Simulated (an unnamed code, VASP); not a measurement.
**HfN: VASP beside the unnamed code**

Aim: how closely do two programs agree when they are given the same cell, functional and k mesh? The cell is taken from a series of runs on this material, whose earlier steps may have relaxed, scaled, displaced or heated it; both programs get it as it stands.

Program: the unnamed code. Level of theory: plane waves, with VASP 6.6.1 beside it; LDA. Results are calculated unless marked as measured.

### Step 1. Starting point

Symmetry: I4/mmm, No. 139, tetragonal system. Conventional cell: a = 3.128 Å, b = 3.128 Å, c = 4.483 Å, α = 90.00°, β = 90.00°, γ = 90.00°. Nearest to N lie 6 Hf at 2.21 to 2.24 Å. Nearest to Hf lie 6 N at 2.21 to 2.24 Å. Farther neighbours and most contacts between anions are not listed.

Structure file:

```cif
data_structure
_symmetry_space_group_name_H-M 'P 1'
_symmetry_Int_Tables_number 1
_cell_length_a 3.1489
_cell_length_b 3.1489
_cell_length_c 3.1279
_cell_angle_alpha 60.221
_cell_angle_beta 60.221
_cell_angle_gamma 59.559
_cell_volume 21.93
loop_
_atom_site_label
_atom_site_type_symbol
_atom_site_fract_x
_atom_site_fract_y
_atom_site_fract_z
_atom_site_occupancy
N1 N 0.50000 0.50000 0.50000 1
Hf2 Hf 0.00000 0.00000 0.00000 1
```

### Step 2. VASP: zone-centre phonons, LDA

Second derivatives magnify differences that forces hide, and they need a tight electronic threshold.

Lines of VASP's logs that name or quote its potential files are left out.

INCAR reads:

```
SYSTEM = HfN
PREC = Accurate
ENCUT = 600
EDIFF = 1E-08
NELM = 120
ISMEAR = 1
SIGMA = 0.2
LREAL = .FALSE.
ALGO = Normal
GGA = CA
NBANDS = 13
LASPH = .TRUE.
LORBIT = 11
LWAVE = .FALSE.
LCHARG = .FALSE.
ISIF = 2
IBRION = 8
GGA_COMPAT = .FALSE.
KPAR = 2
```

POSCAR reads:

```
HfN
1.0
    0.0000000000      2.2117285624      2.2413755719
    2.2117285624      0.0000000000      2.2413755719
    2.2117285624      2.2117285624      0.0000000000
N Hf
1 1
Direct
    0.5000000000      0.5000000000      0.5000000000
    0.0000000000      0.0000000000      0.0000000000
```

KPOINTS reads:

```
Automatic mesh
0
Gamma
16 16 16
0 0 0
```

The projector-augmented-wave data sets are N and Hf_pv (LDA family, release 64).

The run is started by

```
$ mpirun -np 2 vasp_std
```

Numbers of over 12 decimals in the logs are rounded to 6 here.

What it wrote:

```text
[banner, memory and clock lines left out]
running    2 mpi-ranks, on    1 nodes
 distrk:  each k-point on    1 cores,    2 groups
 distr:  one band on    1 cores,    1 groups

 POSCAR found type information on POSCAR N Hf
 POSCAR found :  2 types and       2 ions
 LDA part: xc-table for (Slater(with rela. corr.)+CA(PZ))
 , standard interpolation
 POSCAR, INCAR and KPOINTS ok, starting setup
 FFT: planning ... GRIDC
 FFT: planning ... GRID_SOFT
 FFT: planning ... GRID
 WAVECAR not read
 entering main loop
       N       E                     dE             d eps       ncg     rms          rms(c)
DAV:   1     0.404098416116E+02    0.40410E+02   -0.86143E+03  9082   0.122E+03
DAV:   2    -0.247626471800E+02   -0.65172E+02   -0.61208E+02 11709   0.253E+02
DAV:   3    -0.268429963024E+02   -0.20803E+01   -0.20666E+01 11072   0.358E+01
DAV:   4    -0.268523650500E+02   -0.93687E-02   -0.93601E-02  9938   0.276E+00
DAV:   5    -0.268524326826E+02   -0.67633E-04   -0.67630E-04 10843   0.195E-01    0.555E+01
DAV:   6    -0.239938349331E+02    0.28586E+01   -0.94224E+00  9859   0.240E+01    0.465E+01
DAV:   7    -0.238961276279E+02    0.97707E-01   -0.46645E-01 10219   0.565E+00    0.279E+01
DAV:   8    -0.238679222311E+02    0.28205E-01   -0.93755E-02 10854   0.272E+00    0.520E+00
DAV:   9    -0.238633882824E+02    0.45339E-02   -0.16895E-02 10369   0.101E+00    0.192E+00
DAV:  10    -0.238631250144E+02    0.26327E-03   -0.14562E-03 10919   0.352E-01    0.307E-01
DAV:  11    -0.238630916816E+02    0.33333E-04   -0.11009E-04 10457   0.103E-01    0.168E-02
DAV:  12    -0.238630918634E+02   -0.18178E-06   -0.67463E-06 11279   0.238E-02    0.284E-03
DAV:  13    -0.238630918397E+02    0.23688E-07   -0.79481E-08 10485   0.278E-03    0.571E-03
DAV:  14    -0.238630918386E+02    0.10814E-08   -0.96267E-09  6744   0.914E-04
   1 F= -.23863092E+02 E0= -.23863021E+02  d E =-.212951E-03
 Linear response reoptimize wavefunctions to high precision
DAV:   1    -0.238630918382E+02    0.39631E-09   -0.12634E-09  7642   0.345E-04
DAV:   2    -0.238630918382E+02   -0.29786E-10   -0.15658E-10  4927   0.108E-04
 Linear response DOF=           4
 Linear response progress:
  Degree of freedom:   1/  4
       N       E                     dE             d eps       ncg     rms          rms(c)
RMM:   1    -0.230431125805E+00   -0.23043E+00    0.16627E-01 34834   0.301E+00
RMM:   2    -0.228296076417E+00    0.21350E-02   -0.38509E-03 25436   0.462E-01    0.698E-01
RMM:   3    -0.229203054409E+00   -0.90698E-03   -0.57258E-04 22707   0.152E-01    0.383E-01
RMM:   4    -0.230733906659E+00   -0.15309E-02   -0.46990E-04 22702   0.136E-01    0.503E-02
RMM:   5    -0.230696050675E+00    0.37856E-04   -0.11873E-05 27325   0.270E-02    0.190E-02
RMM:   6    -0.230660206136E+00    0.35845E-04   -0.38133E-07 27401   0.558E-03    0.122E-02
RMM:   7    -0.230651533944E+00    0.86722E-05    0.37873E-08 27769   0.205E-03    0.559E-03
RMM:   8    -0.230651429610E+00    0.10433E-06    0.37300E-08 30010   0.367E-04    0.137E-03
RMM:   9    -0.230652899319E+00   -0.14697E-05    0.15613E-08 29149   0.126E-04    0.599E-05
RMM:  10    -0.230652932912E+00   -0.33593E-07    0.12711E-08 30794   0.210E-05    0.102E-04
RMM:  11    -0.230652888295E+00    0.44617E-07   -0.76039E-10 29527   0.770E-06    0.174E-05
RMM:  12    -0.230652902151E+00   -0.13856E-07   -0.71377E-09 26603   0.304E-06    0.493E-06
RMM:  13    -0.230652901594E+00    0.55718E-09   -0.28985E-09 17735   0.171E-06    0.127E-06
 first order change of Fermi-energy   0.19728E-03
 force on displaced ion       1 direction 1 : -14.389   0.000   0.000
 Linear response progress:
  Degree of freedom:   2/  4
       N       E                     dE             d eps       ncg     rms          rms(c)
RMM:   1    -0.228986903363E+00   -0.22899E+00    0.16689E-01 19478   0.297E+00
RMM:   2    -0.227426028101E+00    0.15609E-02   -0.35843E-03 14290   0.447E-01    0.610E-01
RMM:   3    -0.228319059876E+00   -0.89303E-03   -0.55659E-04 12694   0.148E-01    0.334E-01
RMM:   4    -0.229802428607E+00   -0.14834E-02   -0.45833E-04 12666   0.133E-01    0.469E-02
RMM:   5    -0.229765532626E+00    0.36896E-04   -0.11992E-05 15332   0.263E-02    0.176E-02
RMM:   6    -0.229734178108E+00    0.31355E-04   -0.47691E-07 15283   0.508E-03    0.114E-02
RMM:   7    -0.229726444265E+00    0.77338E-05   -0.16770E-08 15530   0.185E-03    0.536E-03
RMM:   8    -0.229727089085E+00   -0.64482E-06    0.15708E-08 16747   0.353E-04    0.111E-03
RMM:   9    -0.229728352602E+00   -0.12635E-05    0.89742E-09 16226   0.112E-04    0.910E-05
RMM:  10    -0.229728416181E+00   -0.63579E-07    0.27489E-09 17372   0.210E-05    0.859E-05
RMM:  11    -0.229728377283E+00    0.38898E-07   -0.28538E-09 16202   0.643E-06    0.107E-05
RMM:  12    -0.229728385882E+00   -0.85989E-08   -0.62110E-09 14033   0.275E-06    0.547E-06
 first order change of Fermi-energy   0.33532E-03
 force on displaced ion       1 direction 3 :   0.000   0.000 -12.257
 Linear response progress:
  Degree of freedom:   3/  4
       N       E                     dE             d eps       ncg     rms          rms(c)
RMM:   1    -0.205992652902E+00   -0.20599E+00    0.35074E+00 18668   0.113E+01
RMM:   2    -0.201743750217E+00    0.42489E-02   -0.26170E-02 24622   0.118E+00    0.688E-01
RMM:   3    -0.201223074612E+00    0.52068E-03   -0.66528E-04 29718   0.132E-01    0.367E-01
RMM:   4    -0.200726478127E+00    0.49660E-03   -0.79480E-05 32490   0.573E-02    0.153E-01
RMM:   5    -0.200478282838E+00    0.24820E-03   -0.15184E-05 34543   0.235E-02    0.173E-02
RMM:   6    -0.200494000979E+00   -0.15718E-04   -0.32550E-06 31999   0.105E-02    0.124E-02
RMM:   7    -0.200494610543E+00   -0.60956E-06    0.19088E-06 34842   0.219E-03    0.965E-03
RMM:   8    -0.200494478289E+00    0.13225E-06   -0.26903E-06 35851   0.655E-04    0.238E-03
RMM:   9    -0.200494407798E+00    0.70492E-07   -0.34649E-06 36319   0.263E-04    0.427E-04
RMM:  10    -0.200494541036E+00   -0.13324E-06   -0.22844E-06 36693   0.872E-05    0.116E-04
RMM:  11    -0.200494589226E+00   -0.48190E-07   -0.10871E-06 35872   0.359E-05    0.294E-05
RMM:  12    -0.200494597560E+00   -0.83332E-08   -0.52707E-07 34633   0.182E-05    0.217E-05
RMM:  13    -0.200494606209E+00   -0.86497E-08   -0.27559E-07 27113   0.960E-06    0.916E-06
RMM:  14    -0.200494607602E+00   -0.13924E-08   -0.14252E-07 24327   0.599E-06    0.955E-06
RMM:  15    -0.200494609845E+00   -0.22438E-08   -0.77075E-08 23560   0.420E-06    0.245E-06
 first order change of Fermi-energy  -0.15957E-03
 force on displaced ion       2 direction 1 : -14.386   0.000   0.000
 Linear response progress:
  Degree of freedom:   4/  4
       N       E                     dE             d eps       ncg     rms          rms(c)
RMM:   1    -0.206833342761E+00   -0.20683E+00    0.34303E+00 10658   0.112E+01
RMM:   2    -0.202958090549E+00    0.38753E-02   -0.25481E-02 13886   0.116E+00    0.610E-01
RMM:   3    -0.202505681084E+00    0.45241E-03   -0.63472E-04 16552   0.126E-01    0.319E-01
RMM:   4    -0.202069405095E+00    0.43628E-03   -0.60631E-05 18063   0.499E-02    0.143E-01
RMM:   5    -0.201819982431E+00    0.24942E-03   -0.11320E-05 18893   0.222E-02    0.147E-02
RMM:   6    -0.201833357073E+00   -0.13375E-04   -0.12917E-05 17933   0.905E-03    0.102E-02
RMM:   7    -0.201833533518E+00   -0.17644E-06    0.55264E-06 19420   0.196E-03    0.808E-03
RMM:   8    -0.201833465842E+00    0.67676E-07   -0.18279E-06 19731   0.585E-04    0.207E-03
RMM:   9    -0.201833237396E+00    0.22845E-06   -0.14643E-06 20279   0.222E-04    0.282E-04
RMM:  10    -0.201833345072E+00   -0.10768E-06   -0.12494E-06 20165   0.742E-05    0.963E-05
RMM:  11    -0.201833375363E+00   -0.30291E-07   -0.54912E-07 19814   0.317E-05    0.134E-05
RMM:  12    -0.201833381805E+00   -0.64415E-08   -0.32684E-07 18532   0.153E-05    0.154E-05
RMM:  13    -0.201833385056E+00   -0.32519E-08   -0.15684E-07 14120   0.804E-06    0.113E-05
RMM:  14    -0.201833386176E+00   -0.11190E-08   -0.94280E-08 12753   0.497E-06    0.827E-06
 first order change of Fermi-energy  -0.23751E-03
 force on displaced ion       2 direction 3 :   0.000   0.000 -12.257
 Linear response finished
```

Hardware: 2 MPI ranks of Intel Xeon Platinum 8488C (Sapphire Rapids), shared host.

OUTCAR, selected parts (step 2):

```text
ion  position               nearest neighbor table
   1  0.500  0.500  0.500-   2 2.21   2 2.21   2 2.21   2 2.21   2 2.24   2 2.24
   2  0.000  0.000  0.000-   1 2.21   1 2.21   1 2.21   1 2.21   1 2.24   1 2.24

  LATTYP: Found a body centered tetragonal cell.
 ALAT       =     3.1278565292
 C/A-ratio  =     1.4331703203

 Subroutine GETGRP returns: Found 16 space group operations
 (whereof 16 operations were pure point group operations)

The static configuration has the point symmetry D_4h.

 Found    349 irreducible k-points:

   k-points           NKPTS =    349   k-points in BZ     NKDIM =    349   number of bands    NBANDS=     13

   dimension x,y,z NGX =    28 NGY =   28 NGZ =   28
   dimension x,y,z NGXF=    56 NGYF=   56 NGZF=   56

   ENCUT  =  600.0 eV  44.10 Ry    6.64 a.u.   6.29  6.29  6.25*2*pi/ulx,y,z

   NELECT =      15.0000    total number of electrons

 k-points in reciprocal lattice and weights: Automatic mesh
   0.00000000  0.00000000  0.00000000       0.000
   0.06250000  0.00000000  0.00000000       0.002
   0.12500000  0.00000000  0.00000000       0.002
   0.18750000  0.00000000  0.00000000       0.002
   0.25000000  0.00000000  0.00000000       0.002
   0.31250000  0.00000000  0.00000000       0.002
   0.37500000  0.00000000  0.00000000       0.002
   0.43750000  0.00000000  0.00000000       0.002
   0.50000000  0.00000000  0.00000000       0.001
[...]
-0.31250000  0.18750000  0.50000000       0.001
  -0.25000000  0.25000000  0.50000000       0.000

 average (electrostatic) potential at core
       1 -60.8826       2 -34.3077

  Total        0.9342578      0.9342578     -0.1795765      0.0000000     -0.0000000     -0.0000000
  in kB       68.2604347     68.2604347    -13.1205419      0.0000000     -0.0000000     -0.0000000
  external PRESSURE =      41.1334425 kB  Pullay stress =       0.0000000 kB

  energy-cutoff  :      600.00
  volume of cell :       21.93
      direct lattice vectors                 reciprocal lattice vectors
     0.000000000  2.211728562  2.241375572    -0.226067524  0.226067524  0.223077295
     2.211728562  0.000000000  2.241375572     0.226067524 -0.226067524  0.223077295
     2.211728562  2.211728562  0.000000000     0.226067524  0.226067524 -0.223077295

 POSITION                                       TOTAL-FORCE (eV/Angst)
 -----------------------------------------------------------------------------------
      2.21173      2.21173      2.24138         0.000000     -0.000000      0.000000
      0.00000      0.00000      0.00000        -0.000000      0.000000     -0.000000
 -----------------------------------------------------------------------------------
    total drift:                                0.000000      0.000000      0.000000

 Eigenvectors and eigenvalues of the dynamical matrix
 ----------------------------------------------------

   1 f  =   16.458118 THz   103.409407 2PiTHz  548.983733 cm-1    68.065277 meV
             X         Y         Z           dx          dy          dz
      2.211729  2.211729  2.241376     0.000000    0.962954    0.000000
      0.000000  0.000000  0.000000     0.000000   -0.269667    0.000000

   2 f  =   16.458118 THz   103.409407 2PiTHz  548.983733 cm-1    68.065277 meV
             X         Y         Z           dx          dy          dz
      2.211729  2.211729  2.241376     0.962954    0.000000    0.000000
      0.000000  0.000000  0.000000    -0.269667    0.000000    0.000000

   3 f  =   15.189968 THz    95.441382 2PiTHz  506.682782 cm-1    62.820630 meV
             X         Y         Z           dx          dy          dz
      2.211729  2.211729  2.241376     0.000000    0.000000    0.962946
      0.000000  0.000000  0.000000     0.000000    0.000000   -0.269696

   4 f/i=    0.000005 THz     0.000028 2PiTHz    0.000151 cm-1     0.000019 meV
             X         Y         Z           dx          dy          dz
      2.211729  2.211729  2.241376     0.000000    0.000000   -0.269696
      0.000000  0.000000  0.000000     0.000000    0.000000   -0.962946

   5 f/i=    0.000492 THz     0.003089 2PiTHz    0.016398 cm-1     0.002033 meV
             X         Y         Z           dx          dy          dz
      2.211729  2.211729  2.241376    -0.269667    0.000000    0.000000
      0.000000  0.000000  0.000000    -0.962954    0.000000    0.000000

   6 f/i=    0.000492 THz     0.003089 2PiTHz    0.016398 cm-1     0.002033 meV
             X         Y         Z           dx          dy          dz
      2.211729  2.211729  2.241376     0.000000   -0.269667    0.000000
      0.000000  0.000000  0.000000     0.000000   -0.962954    0.000000

 ELASTIC MODULI CONTR FROM IONIC RELAXATION (kBar)
 Direction    XX          YY          ZZ          XY          YZ          ZX
 --------------------------------------------------------------------------------
 XX           0.0000      0.0000      0.0000      0.0000      0.0000      0.0000
 YY           0.0000      0.0000      0.0000      0.0000      0.0000      0.0000
 ZZ           0.0000      0.0000      0.0000      0.0000      0.0000      0.0000
 XY           0.0000      0.0000      0.0000      0.0000      0.0000      0.0000
 YZ           0.0000      0.0000      0.0000      0.0000      0.0000      0.0000
 ZX           0.0000      0.0000      0.0000      0.0000      0.0000      0.0000
 --------------------------------------------------------------------------------
```

Harder data sets than Hf_pv exist (the GW ones), and pressures, volumes and forces can shift noticeably with them.

(Part 1 of 2 ends here.)

[Lines on the potential files, build, host, timing and source positions are cut from VASP's logs without a mark.]

[Logs are printed without paths, hosts, clocks, repeated set-up lines and the standing remarks that a program may print on its own settings, such as how far it seeks lower states.]

[Hosts, paths, dates, database ids (printed as entryN), source tags and the programs' standing remarks are cut or masked in the printed files.]

[VASP runs that did not converge can be left out without a line of their own.]
